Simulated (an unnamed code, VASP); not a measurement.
# Cross-check of WC (Qusongite) between VASP and the unnamed code

Wanted: the spread between two codes on one cell, functional and k mesh. The cell is taken from a series of runs on this material, whose earlier steps may have relaxed, scaled, displaced or heated it; both programs get it as it stands.

Main program and level: unnamed code; plane waves, with VASP 6.6.1 beside it; LDA.

## (1) Starting point

It takes space group P-6m2 (No. 187, hexagonal). Conventional cell: a = 2.884 Å, b = 2.884 Å, c = 2.813 Å, α = 90.00°, β = 90.00°, γ = 120.00°. Nearest to W lie 6 C at 2.18 Å. Nearest to C lie 6 W at 2.18 Å. Farther neighbours are not listed.

## (2) VASP: zone-centre phonons, LDA

Second derivatives magnify differences that forces hide, and they need a tight electronic threshold.

Lines of VASP's logs that name or quote its potential files are left out.

The input, INCAR:

```
SYSTEM = WC
PREC = Accurate
ENCUT = 600
EDIFF = 1E-08
NELM = 120
ISMEAR = 1
SIGMA = 0.2
LREAL = .FALSE.
ALGO = Normal
GGA = CA
NBANDS = 11
LASPH = .TRUE.
LORBIT = 11
LWAVE = .FALSE.
LCHARG = .FALSE.
ISIF = 2
IBRION = 8
GGA_COMPAT = .FALSE.
KPAR = 2
```

The input, POSCAR:

```
WC
1.0
    2.8839313693      0.0000000000      0.0000000000
   -1.4419656847      2.4975578285      0.0000000000
    0.0000000000      0.0000000000      2.8128253391
W C
1 1
Direct
    0.0000000000      0.0000000000      0.0000000000
    0.6666666667      0.3333333333      0.5000000000
```

The input, KPOINTS:

```
Automatic mesh
0
Gamma
18 18 16
0 0 0
```

PAW data sets: W and C (LDA family, release 64).

Launch:

```console
mpirun -np 2 vasp_std
```

Numbers of over 12 decimals in the logs are rounded to 6 here.

The log of the run:

```text
[banner, memory and clock lines left out]
running    2 mpi-ranks, on    1 nodes
 distrk:  each k-point on    1 cores,    2 groups
 distr:  one band on    1 cores,    1 groups

 POSCAR found type information on POSCAR W C
 POSCAR found :  2 types and       2 ions
 LDA part: xc-table for (Slater(with rela. corr.)+CA(PZ))
 , standard interpolation
 POSCAR, INCAR and KPOINTS ok, starting setup
 FFT: planning ... GRIDC
 FFT: planning ... GRID_SOFT
 FFT: planning ... GRID
 WAVECAR not read
 entering main loop
       N       E                     dE             d eps       ncg     rms          rms(c)
DAV:   1     0.240210508346E+02    0.24021E+02   -0.54916E+03  7326   0.926E+02
DAV:   2    -0.260599334226E+02   -0.50081E+02   -0.47816E+02  8562   0.202E+02
DAV:   3    -0.279707989739E+02   -0.19109E+01   -0.18923E+01  8998   0.338E+01
DAV:   4    -0.279808469076E+02   -0.10048E-01   -0.10046E-01  7962   0.286E+00
DAV:   5    -0.279808791133E+02   -0.32206E-04   -0.32206E-04  8777   0.168E-01    0.351E+01
DAV:   6    -0.249505476529E+02    0.30303E+01   -0.13919E+01  8414   0.224E+01    0.110E+01
DAV:   7    -0.248624022723E+02    0.88145E-01   -0.70096E-01  7500   0.678E+00    0.843E+00
DAV:   8    -0.248169409436E+02    0.45461E-01   -0.10840E-01  8027   0.249E+00    0.248E+00
DAV:   9    -0.248102717993E+02    0.66691E-02   -0.15677E-02  7920   0.805E-01    0.110E-01
DAV:  10    -0.248101771441E+02    0.94655E-04   -0.74142E-04  8351   0.240E-01    0.153E-01
DAV:  11    -0.248101645062E+02    0.12638E-04   -0.65913E-05  8535   0.566E-02    0.699E-03
DAV:  12    -0.248101637145E+02    0.79174E-06   -0.36653E-06  8154   0.132E-02    0.887E-03
DAV:  13    -0.248101636947E+02    0.19725E-07   -0.23394E-07  8337   0.465E-03    0.704E-04
DAV:  14    -0.248101636946E+02    0.16257E-09   -0.63516E-09  4491   0.646E-04
   1 F= -.24810164E+02 E0= -.24810058E+02  d E =-.316190E-03
 Linear response reoptimize wavefunctions to high precision
DAV:   1    -0.248101636953E+02   -0.68940E-09   -0.18314E-09  7595   0.384E-04
DAV:   2    -0.248101636952E+02    0.96634E-11   -0.32695E-11  3831   0.485E-05
 Linear response DOF=           4
 Linear response progress:
  Degree of freedom:   1/  4
       N       E                     dE             d eps       ncg     rms          rms(c)
RMM:   1    -0.110756037574E+00   -0.11076E+00   -0.84901E-02 64433   0.188E+00
RMM:   2    -0.107903993799E+00    0.28520E-02   -0.17581E-03 49597   0.327E-01    0.208E-01
RMM:   3    -0.107015313841E+00    0.88868E-03   -0.32045E-04 51817   0.111E-01    0.121E-01
RMM:   4    -0.106633373482E+00    0.38194E-03   -0.48664E-04 51948   0.135E-01    0.184E-02
RMM:   5    -0.106659176333E+00   -0.25803E-04    0.97099E-07 53900   0.146E-02    0.354E-03
RMM:   6    -0.106664108521E+00   -0.49322E-05   -0.10654E-07 53827   0.154E-03    0.114E-03
RMM:   7    -0.106665101754E+00   -0.99323E-06   -0.17559E-07 54252   0.684E-04    0.140E-04
RMM:   8    -0.106664417015E+00    0.68474E-06   -0.39248E-07 56136   0.136E-04    0.205E-05
RMM:   9    -0.106664415938E+00    0.10772E-08    0.99583E-09 56074   0.288E-05    0.494E-06
 first order change of Fermi-energy  -0.62087E-04
 force on displaced ion       1 direction 1 : -16.675   0.002   0.000
 Linear response progress:
  Degree of freedom:   2/  4
       N       E                     dE             d eps       ncg     rms          rms(c)
RMM:   1    -0.116109451540E+00   -0.11611E+00   -0.92917E-02 23579   0.193E+00
RMM:   2    -0.112362796944E+00    0.37467E-02   -0.22107E-03 17527   0.381E-01    0.173E-01
RMM:   3    -0.111761290277E+00    0.60151E-03   -0.21758E-04 18282   0.101E-01    0.954E-02
RMM:   4    -0.111696844348E+00    0.64446E-04   -0.34789E-04 18101   0.124E-01    0.134E-02
RMM:   5    -0.111717631771E+00   -0.20787E-04   -0.27485E-06 19096   0.130E-02    0.412E-03
RMM:   6    -0.111729920881E+00   -0.12289E-04    0.41786E-08 19007   0.156E-03    0.125E-03
RMM:   7    -0.111732719650E+00   -0.27988E-05    0.29809E-09 19045   0.684E-04    0.210E-04
RMM:   8    -0.111732669520E+00    0.50130E-07   -0.25399E-09 19620   0.101E-04    0.856E-05
RMM:   9    -0.111732266761E+00    0.40276E-06    0.50976E-09 19706   0.460E-05    0.404E-06
RMM:  10    -0.111732259970E+00    0.67913E-08   -0.70863E-11 20112   0.108E-05    0.185E-06
 first order change of Fermi-energy  -0.45694E-03
 force on displaced ion       1 direction 3 :  -0.000   0.000 -15.357
 Linear response progress:
  Degree of freedom:   3/  4
       N       E                     dE             d eps       ncg     rms          rms(c)
RMM:   1    -0.120213691587E+00   -0.12021E+00    0.21974E-02 73591   0.208E+00
RMM:   2    -0.115784434814E+00    0.44293E-02   -0.23443E-03 50482   0.440E-01    0.218E-01
RMM:   3    -0.116030842524E+00   -0.24641E-03   -0.50930E-04 47839   0.151E-01    0.114E-01
RMM:   4    -0.116835274227E+00   -0.80443E-03   -0.35633E-04 48215   0.121E-01    0.257E-02
RMM:   5    -0.116807442211E+00    0.27832E-04   -0.45211E-06 52469   0.186E-02    0.108E-03
RMM:   6    -0.116819854466E+00   -0.12412E-04   -0.21683E-07 53041   0.225E-03    0.476E-04
RMM:   7    -0.116816797948E+00    0.30565E-05   -0.37331E-08 53329   0.360E-04    0.741E-05
RMM:   8    -0.116816931520E+00   -0.13357E-06   -0.13360E-07 55369   0.677E-05    0.313E-05
RMM:   9    -0.116816830361E+00    0.10116E-06    0.13263E-08 55503   0.193E-05    0.389E-06
RMM:  10    -0.116816817834E+00    0.12527E-07   -0.48391E-09 51467   0.677E-06    0.126E-06
RMM:  11    -0.116816814218E+00    0.36164E-08   -0.30856E-09 39113   0.540E-06    0.354E-07
 first order change of Fermi-energy   0.64106E-05
 force on displaced ion       2 direction 1 : -16.675   0.002   0.000
 Linear response progress:
  Degree of freedom:   4/  4
       N       E                     dE             d eps       ncg     rms          rms(c)
RMM:   1    -0.124352880987E+00   -0.12435E+00    0.33580E-02 25960   0.217E+00
RMM:   2    -0.120562920872E+00    0.37900E-02   -0.25829E-03 17880   0.470E-01    0.198E-01
RMM:   3    -0.120614651929E+00   -0.51731E-04   -0.88535E-04 16877   0.193E-01    0.948E-02
RMM:   4    -0.121523193765E+00   -0.90854E-03   -0.59301E-04 17344   0.145E-01    0.216E-02
RMM:   5    -0.121523341108E+00   -0.14734E-06   -0.11333E-05 18380   0.233E-02    0.299E-03
RMM:   6    -0.121550564176E+00   -0.27223E-04   -0.68436E-07 18207   0.503E-03    0.534E-04
RMM:   7    -0.121550513144E+00    0.51032E-07   -0.37572E-08 18912   0.655E-04    0.204E-04
RMM:   8    -0.121549647418E+00    0.86573E-06   -0.18894E-08 19068   0.909E-05    0.275E-05
RMM:   9    -0.121549568897E+00    0.78521E-07    0.53464E-09 19417   0.287E-05    0.956E-06
RMM:  10    -0.121549540536E+00    0.28361E-07   -0.14717E-09 19518   0.118E-05    0.577E-07
RMM:  11    -0.121549539952E+00    0.58406E-09   -0.90749E-10 14656   0.380E-06    0.287E-07
 first order change of Fermi-energy   0.24300E-03
 force on displaced ion       2 direction 3 :  -0.000   0.000 -15.352
 Linear response finished
```

From OUTCAR (step 2):

```text
ion  position               nearest neighbor table
   1  0.000  0.000  0.000-   2 2.18   2 2.18   2 2.18   2 2.18   2 2.18   2 2.18
   2  0.667  0.333  0.500-   1 2.18   1 2.18   1 2.18   1 2.18   1 2.18   1 2.18

  LATTYP: Found a hexagonal cell.
 ALAT       =     2.8839313693
 C/A-ratio  =     0.9753440630

 Subroutine GETGRP returns: Found 12 space group operations
 (whereof 12 operations were pure point group operations)

The static configuration has the point symmetry D_3h.

 Found    333 irreducible k-points:

   k-points           NKPTS =    333   k-points in BZ     NKDIM =    333   number of bands    NBANDS=     11

   dimension x,y,z NGX =    24 NGY =   24 NGZ =   24
   dimension x,y,z NGXF=    48 NGYF=   48 NGZF=   48

   ENCUT  =  600.0 eV  44.10 Ry    6.64 a.u.   5.76  5.76  5.62*2*pi/ulx,y,z

   NELECT =      10.0000    total number of electrons

 k-points in reciprocal lattice and weights: Automatic mesh
   0.00000000  0.00000000  0.00000000       0.000
   0.05555556 -0.00000000  0.00000000       0.001
   0.11111111 -0.00000000  0.00000000       0.001
   0.16666667  0.00000000  0.00000000       0.001
   0.22222222 -0.00000000  0.00000000       0.001
   0.27777778 -0.00000000  0.00000000       0.001
   0.33333333 -0.00000000  0.00000000       0.001
   0.38888889  0.00000000  0.00000000       0.001
   0.44444444 -0.00000000  0.00000000       0.001
[...]
0.33333333  0.27777778  0.50000000       0.002
   0.33333333  0.33333333  0.50000000       0.000

 average (electrostatic) potential at core
       1 -37.2118       2 -49.9263

  Total        0.0560964      0.0560964      0.1088395     -0.0000000     -0.0000000     -0.0000000
  in kB        4.4361064      4.4361064      8.6070391     -0.0000000     -0.0000000     -0.0000000
  external PRESSURE =       5.8264173 kB  Pullay stress =       0.0000000 kB

  energy-cutoff  :      600.00
  volume of cell :       20.26
      direct lattice vectors                 reciprocal lattice vectors
     2.883931369  0.000000000  0.000000000     0.346748890  0.200195565  0.000000000
    -1.441965685  2.497557829  0.000000000     0.000000000  0.400391130  0.000000000
     0.000000000  0.000000000  2.812825339     0.000000000  0.000000000  0.355514431

 POSITION                                       TOTAL-FORCE (eV/Angst)
 -----------------------------------------------------------------------------------
      0.00000      0.00000      0.00000         0.000000     -0.000000      0.000000
      1.44197      0.83252      1.40641         0.000000      0.000000      0.000000
 -----------------------------------------------------------------------------------
    total drift:                               -0.000000      0.000000      0.000000

 Eigenvectors and eigenvalues of the dynamical matrix
 ----------------------------------------------------

   1 f  =   19.012239 THz   119.457419 2PiTHz  634.180020 cm-1    78.628266 meV
             X         Y         Z           dx          dy          dz
      0.000000  0.000000  0.000000    -0.238876    0.065286   -0.000000
      1.441966  0.832519  1.406413     0.934577   -0.255424    0.000000

   2 f  =   19.012239 THz   119.457419 2PiTHz  634.180020 cm-1    78.628266 meV
             X         Y         Z           dx          dy          dz
      0.000000  0.000000  0.000000     0.065286    0.238876    0.000000
      1.441966  0.832519  1.406413    -0.255424   -0.934577    0.000000

   3 f  =   18.242702 THz   114.622276 2PiTHz  608.511034 cm-1    75.445719 meV
             X         Y         Z           dx          dy          dz
      0.000000  0.000000  0.000000     0.000000    0.000000   -0.247677
      1.441966  0.832519  1.406413    -0.000000    0.000000    0.968843

   4 f/i=    0.000013 THz     0.000080 2PiTHz    0.000423 cm-1     0.000052 meV
             X         Y         Z           dx          dy          dz
      0.000000  0.000000  0.000000     0.098849    0.963797   -0.000000
      1.441966  0.832519  1.406413     0.025266    0.246344    0.000000

   5 f/i=    0.000013 THz     0.000080 2PiTHz    0.000423 cm-1     0.000052 meV
             X         Y         Z           dx          dy          dz
      0.000000  0.000000  0.000000    -0.963797    0.098849    0.000000
      1.441966  0.832519  1.406413    -0.246344    0.025266    0.000000

   6 f/i=    0.000743 THz     0.004671 2PiTHz    0.024799 cm-1     0.003075 meV
             X         Y         Z           dx          dy          dz
      0.000000  0.000000  0.000000    -0.000000    0.000000    0.968843
      1.441966  0.832519  1.406413     0.000000    0.000000    0.247677

 ELASTIC MODULI CONTR FROM IONIC RELAXATION (kBar)
 Direction    XX          YY          ZZ          XY          YZ          ZX
 --------------------------------------------------------------------------------
 XX        -172.7700    172.7700      0.0000      0.0000     -0.0000      0.0000
 YY         172.7700   -172.7700      0.0000      0.0000     -0.0000     -0.0000
 ZZ           0.0000      0.0000     -0.0000     -0.0000      0.0000     -0.0000
 XY           0.0000      0.0000     -0.0000   -172.7700      0.0000      0.0000
 YZ          -0.0000     -0.0000      0.0000      0.0000     -0.0000     -0.0000
 ZX           0.0000     -0.0000     -0.0000      0.0000     -0.0000     -0.0000
 --------------------------------------------------------------------------------
```

Energies printed during the response cycles are not total energies of the cell. The data set W keeps the semicore shell frozen, which is cheaper and a little less accurate.

(Continued in part 2 of 2.)

[Lines on the potential files, build, host, timing and source positions are cut from VASP's logs without a mark.]

[Logs are printed without paths, hosts, clocks, repeated set-up lines and the standing remarks that a program may print on its own settings, such as how far it seeks lower states.]

[Hosts, paths, dates, database ids (printed as entryN), source tags and the programs' standing remarks are cut or masked in the printed files.]

[VASP runs that did not converge can be left out without a line of their own.]
